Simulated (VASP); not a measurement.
# TlBi (Pm-3m) in VASP: notebook, part 2 of 2

VASP 6.6.1. The steps go on from the part before.

## (3) Electric field gradients, LDA (volume scaled by 1.025, PAW files)

INCAR

```
SYSTEM = TlBi
PREC = Accurate
ENCUT = 520
EDIFF = 1E-8
ISMEAR = -1
SIGMA = 0.08
LREAL = .FALSE.
LASPH = .TRUE.
NELM = 100
ALGO = Normal
ISIF = 2
LWAVE = .FALSE.
LCHARG = .FALSE.
LEFG = .TRUE.
NBANDS = 21
```

KPOINTS

```
Automatic mesh
0
G
  10 10 10
  0 0 0
```

POSCAR

```
TlBi
1.0
    4.0246998267      0.0000000000      0.0000000000
    0.0000000000      4.0246998267      0.0000000000
    0.0000000000      0.0000000000      4.0246998267
Tl Bi
1 1
Direct
    0.0000000000      0.0000000000      0.0000000000
    0.5000000000      0.5000000000      0.5000000000
```

Potentials or basis: VASP PAW LDA potentials, release 64 (Tl_d, Bi_d).

Command:

```bash
cat potpaw_LDA.64/Tl_d/POTCAR potpaw_LDA.64/Bi_d/POTCAR > POTCAR
mpirun -np 1 vasp_std > vasp.out
```

OUTCAR:

```text
SYSTEM = TlBi
   PREC = Accurate
   ENCUT = 520
   EDIFF = 1E-8
   ISMEAR = -1
   LREAL = .FALSE.
   LASPH = .TRUE.
   NELM = 100
   ISIF = 2

 ion  position               nearest neighbor table
   1  0.000  0.000  0.000-   2 3.49   2 3.49   2 3.49   2 3.49   2 3.49   2 3.49   2 3.49   2 3.49

   2  0.500  0.500  0.500-   1 3.49   1 3.49   1 3.49   1 3.49   1 3.49   1 3.49   1 3.49   1 3.49

  LATTYP: Found a simple cubic cell.
 ALAT       =     4.0246998267

  Lattice vectors:

 A1 = (   4.0246998267,   0.0000000000,   0.0000000000)
 A2 = (   0.0000000000,   4.0246998267,   0.0000000000)
 A3 = (   0.0000000000,   0.0000000000,   4.0246998267)

Analysis of symmetry for initial positions (statically):
=====================================================================
 Subroutine PRICEL returns:
 Original cell was already a primitive cell.

 Routine SETGRP: Setting up the symmetry group for a
 simple cubic supercell.

 Subroutine GETGRP returns: Found 48 space group operations
 (whereof 48 operations were pure point group operations)
 out of a pool of 48 trial point group operations.

The static configuration has the point symmetry O_h .

Analysis of symmetry for dynamics (positions and initial velocities):
=====================================================================
 Subroutine PRICEL returns:
 Original cell was already a primitive cell.

 Routine SETGRP: Setting up the symmetry group for a
 simple cubic supercell.

 Subroutine GETGRP returns: Found 48 space group operations
 (whereof 48 operations were pure point group operations)
 out of a pool of 48 trial point group operations.

The dynamic configuration has the point symmetry O_h .

 Subroutine INISYM returns: Found 48 space group operations
 (whereof 48 operations are pure point group operations),
 and found     1 'primitive' translations

----------------------------------------------------------------------------------------

                                     Primitive cell

  volume of cell :      65.1929

  direct lattice vectors                    reciprocal lattice vectors
     4.024699827  0.000000000  0.000000000     0.248465735  0.000000000  0.000000000
     0.000000000  4.024699827  0.000000000     0.000000000  0.248465735  0.000000000
     0.000000000  0.000000000  4.024699827     0.000000000  0.000000000  0.248465735

  length of vectors
     4.024699827  4.024699827  4.024699827     0.248465735  0.248465735  0.248465735

  position of ions in fractional coordinates (direct lattice)
     0.000000000  0.000000000  0.000000000
     0.500000000  0.500000000  0.500000000

  ion indices of the primitive-cell ions
   primitive index   ion index
                 1           1
                 2           2

----------------------------------------------------------------------------------------

 KPOINTS: Automatic mesh

Automatic generation of k-mesh.
 Grid dimensions read from file:
 generate k-points for:   10   10   10
[... 70 lines left out ...]
   ISIF   =      2    stress and relaxation
   ISYM   =      2    0-nonsym 1-usesym 2-fastsym
   POTIM  = 0.5000    time-step for ionic-motion
   TEBEG  =    0.0;   TEEND  =   0.0 temperature during run
   PSTRESS=    0.0 pullay stress
   NELECT =      28.0000    total number of electrons
   NUPDOWN=      -1.0000    fix difference up-down
   EMIN   =  10.00;   EMAX   =-10.00  energy-range for DOS
   EFERMI =   0.00;   METHOD = LEGACY
   ISMEAR =    -1;   SIGMA  =   0.08  broadening in eV -4-tet -1-fermi 0-gaus
   EFERMI_NEDOS =   21; number of points for ismear=-14 and -15
   IALGO  =     38    algorithm
   IMIX   =      4    mixing-type and parameters
     AMIX     =   0.40;   BMIX     =  1.00
     AMIX_MAG =   1.60;   BMIX_MAG =  1.00
  volume/ion in A,a.u.               =      32.60       219.97
  Fermi-wavevector in a.u.,A,eV,Ry     =   1.235172  2.334136 20.757718  1.525649
  Thomas-Fermi vector in A             =   2.369832
   LORBIT       =      0    0 simple, 1 ext, 2 COOP (PROOUT), +10 PAW based schemes
   GGA     = CA    functional components
   LHFCALC =     F    Hartree Fock is set to
   AEXX    =    0.0000 exact exchange contribution
   IVDW    =     0    specifies the selected vdW correction
   LEPSILON=     F    determine dielectric tensor
   LRPA    =     F    only Hartree local field effects (RPA)
 non-spin polarized calculation
  energy-cutoff  :      520.00
  volume of cell :       65.19
 maximum number of plane-waves:      1775
 NGX is ok and might be reduce to    30
   NGX = 15   NGY = 15   NGZ = 15

 number of electron      28.0000019 magnetization

 Free energy of the ion-electron system (eV)
  ---------------------------------------------------
  ext. energy  EPLUGINS =         0.00000000
  ---------------------------------------------------
  free energy    TOTEN  =        -7.23371679 eV

  energy without entropy =       -7.19911776  energy(sigma->0) =       -7.21641728

 E-fermi :   5.8745     XC(G=0): -10.0972

 val. band max:        5.8629132111   @ k =   0.3000   0.2000   0.1000
 cond. band min:       5.9000407942   @ k =   0.5000   0.2000   0.2000
 fundamental gap:      0.0371275831
 Fermi energy:         5.8745150634

 k-point     1 :       0.0000    0.0000    0.0000
  band No.  band energies     occupation
      1     -16.8155      2.00000
      2     -16.8155      2.00000
      3     -16.7901      2.00000
      4     -16.7901      2.00000
      5     -16.7901      2.00000
      6      -5.9592      2.00000
[... 565 lines left out ...]
     20      14.9176      0.00000
     21      15.3911      0.00000

 [... further k-points ...]

------------------------ aborting loop because EDIFF is reached ----------------------------------------

  FORCE on cell =-STRESS in cart. coord.  units (eV):
  Direction    XX          YY          ZZ          XY          YZ          ZX
  --------------------------------------------------------------------------------------
  -------------------------------------------------------------------------------------
  Total       -1.9467647     -1.9467647     -1.9467647     -0.0000000      0.0000000     -0.0000000
  in kB      -47.8435688    -47.8435688    -47.8435688     -0.0000000      0.0000000     -0.0000000
  external PRESSURE =     -47.8435688 kB  Pullay stress =       0.0000000 kB

 VOLUME and BASIS-vectors are now :
 -----------------------------------------------------------------------------
  energy-cutoff  :      520.00
  volume of cell :       65.19
      direct lattice vectors                 reciprocal lattice vectors
     4.024699827  0.000000000  0.000000000     0.248465735  0.000000000  0.000000000
     0.000000000  4.024699827  0.000000000     0.000000000  0.248465735  0.000000000
     0.000000000  0.000000000  4.024699827     0.000000000  0.000000000  0.248465735

 POSITION                                       TOTAL-FORCE (eV/Angst)
 -----------------------------------------------------------------------------------
      0.00000      0.00000      0.00000         0.000000      0.000000      0.000000
      2.01235      2.01235      2.01235         0.000000      0.000000      0.000000
 -----------------------------------------------------------------------------------
    total drift:                                0.000000      0.000000      0.000000

  FREE ENERGIE OF THE ION-ELECTRON SYSTEM (eV)
  ---------------------------------------------------
  free  energy   TOTEN  =        -7.2337167919 eV

  energy  without entropy=       -7.1991177626  energy(sigma->0) =       -7.21641728

 Electric field gradients (V/A^2)
---------------------------------------------------------------------
 ion       V_xx      V_yy      V_zz      V_xy      V_xz      V_yz
---------------------------------------------------------------------
   1       0.000     0.000    -0.000    -0.000     0.000    -0.000
   2       0.000    -0.000    -0.000     0.000     0.000     0.000
---------------------------------------------------------------------

 Electric field gradients after diagonalization (V/A^2)
 (convention: |V_zz| > |V_xx| > |V_yy|)
----------------------------------------------------------------------
 ion       V_xx      V_yy      V_zz     asymmetry (V_yy - V_xx)/ V_zz
----------------------------------------------------------------------
   1       0.000    -0.000     0.000      -1.760
   2      -0.000     0.000    -0.000      -0.302
----------------------------------------------------------------------

           NMR quadrupolar parameters

 Cq : quadrupolar parameter    Cq=e*Q*V_zz/h
 eta: asymmetry parameters     (V_yy - V_xx)/ V_zz
 Q  : nuclear electric quadrupole moment in mb (millibarn)
----------------------------------------------------------------------
 ion       Cq(MHz)       eta       Q (mb)
----------------------------------------------------------------------
   1       0.000      -1.760       1.000
   2      -0.000      -0.302       1.000
----------------------------------------------------------------------
```

OSZICAR:

```text
N       E                     dE             d eps       ncg     rms          rms(c)
DAV:   1     0.226755485522E+03    0.22676E+03   -0.14699E+04  2352   0.143E+03
DAV:   2     0.687967757215E+01   -0.21988E+03   -0.21374E+03  2437   0.378E+02
DAV:   3    -0.688309269610E+01   -0.13763E+02   -0.13627E+02  2765   0.985E+01
DAV:   4    -0.725089602438E+01   -0.36780E+00   -0.36752E+00  2867   0.162E+01
DAV:   5    -0.726483489267E+01   -0.13939E-01   -0.13938E-01  2972   0.321E+00    0.222E+00
DAV:   6    -0.723957593887E+01    0.25259E-01   -0.45145E-02  2794   0.194E+00    0.153E+00
DAV:   7    -0.723413092352E+01    0.54450E-02   -0.20890E-02  2856   0.133E+00    0.477E-01
DAV:   8    -0.723371584186E+01    0.41508E-03   -0.16954E-03  2727   0.411E-01    0.227E-02
DAV:   9    -0.723371643754E+01   -0.59569E-06   -0.42577E-05  3095   0.531E-02    0.698E-03
DAV:  10    -0.723371687473E+01   -0.43719E-06   -0.64004E-06  2827   0.265E-02    0.331E-03
DAV:  11    -0.723371679577E+01    0.78960E-07   -0.36223E-07  3000   0.600E-03    0.197E-03
DAV:  12    -0.723371679192E+01    0.38526E-08   -0.94808E-08  2785   0.271E-03
   1 F= -.72337168E+01 E0= -.72164173E+01  d E =-.345990E-01
```

stdout:

```text
POSCAR found type information on POSCAR TlBi
 POSCAR found :  2 types and       2 ions
 scaLAPACK will be used
 LDA part: xc-table for (Slater(with rela. corr.)+CA(PZ))
 , standard interpolation
 POSCAR, INCAR and KPOINTS ok, starting setup
 FFT: planning ... GRIDC
 FFT: planning ... GRID_SOFT
 FFT: planning ... GRID
 WAVECAR not read
 entering main loop
ion   1

ion   2
```

Run time: 41 s. Hardware: 1 thread of Intel Xeon Platinum 8259CL at 2.50GHz (Skylake/Cascade Lake), shared host; peak memory 0.2 GiB.

Results:

```
Free energy            : -7.2337 eV
Pressure               : -4.8 GPa
Band gap on the k mesh : none (metal or under the smearing width)
```

Electric field gradients, principal values (V/Å²):
```csv
atom,Vxx,Vyy,Vzz
1 Tl,0.000,0.000,0.000
2 Bi,0.000,0.000,0.000
```

Caveat: spin-orbit coupling is left out, which moves the levels of the heavy elements.
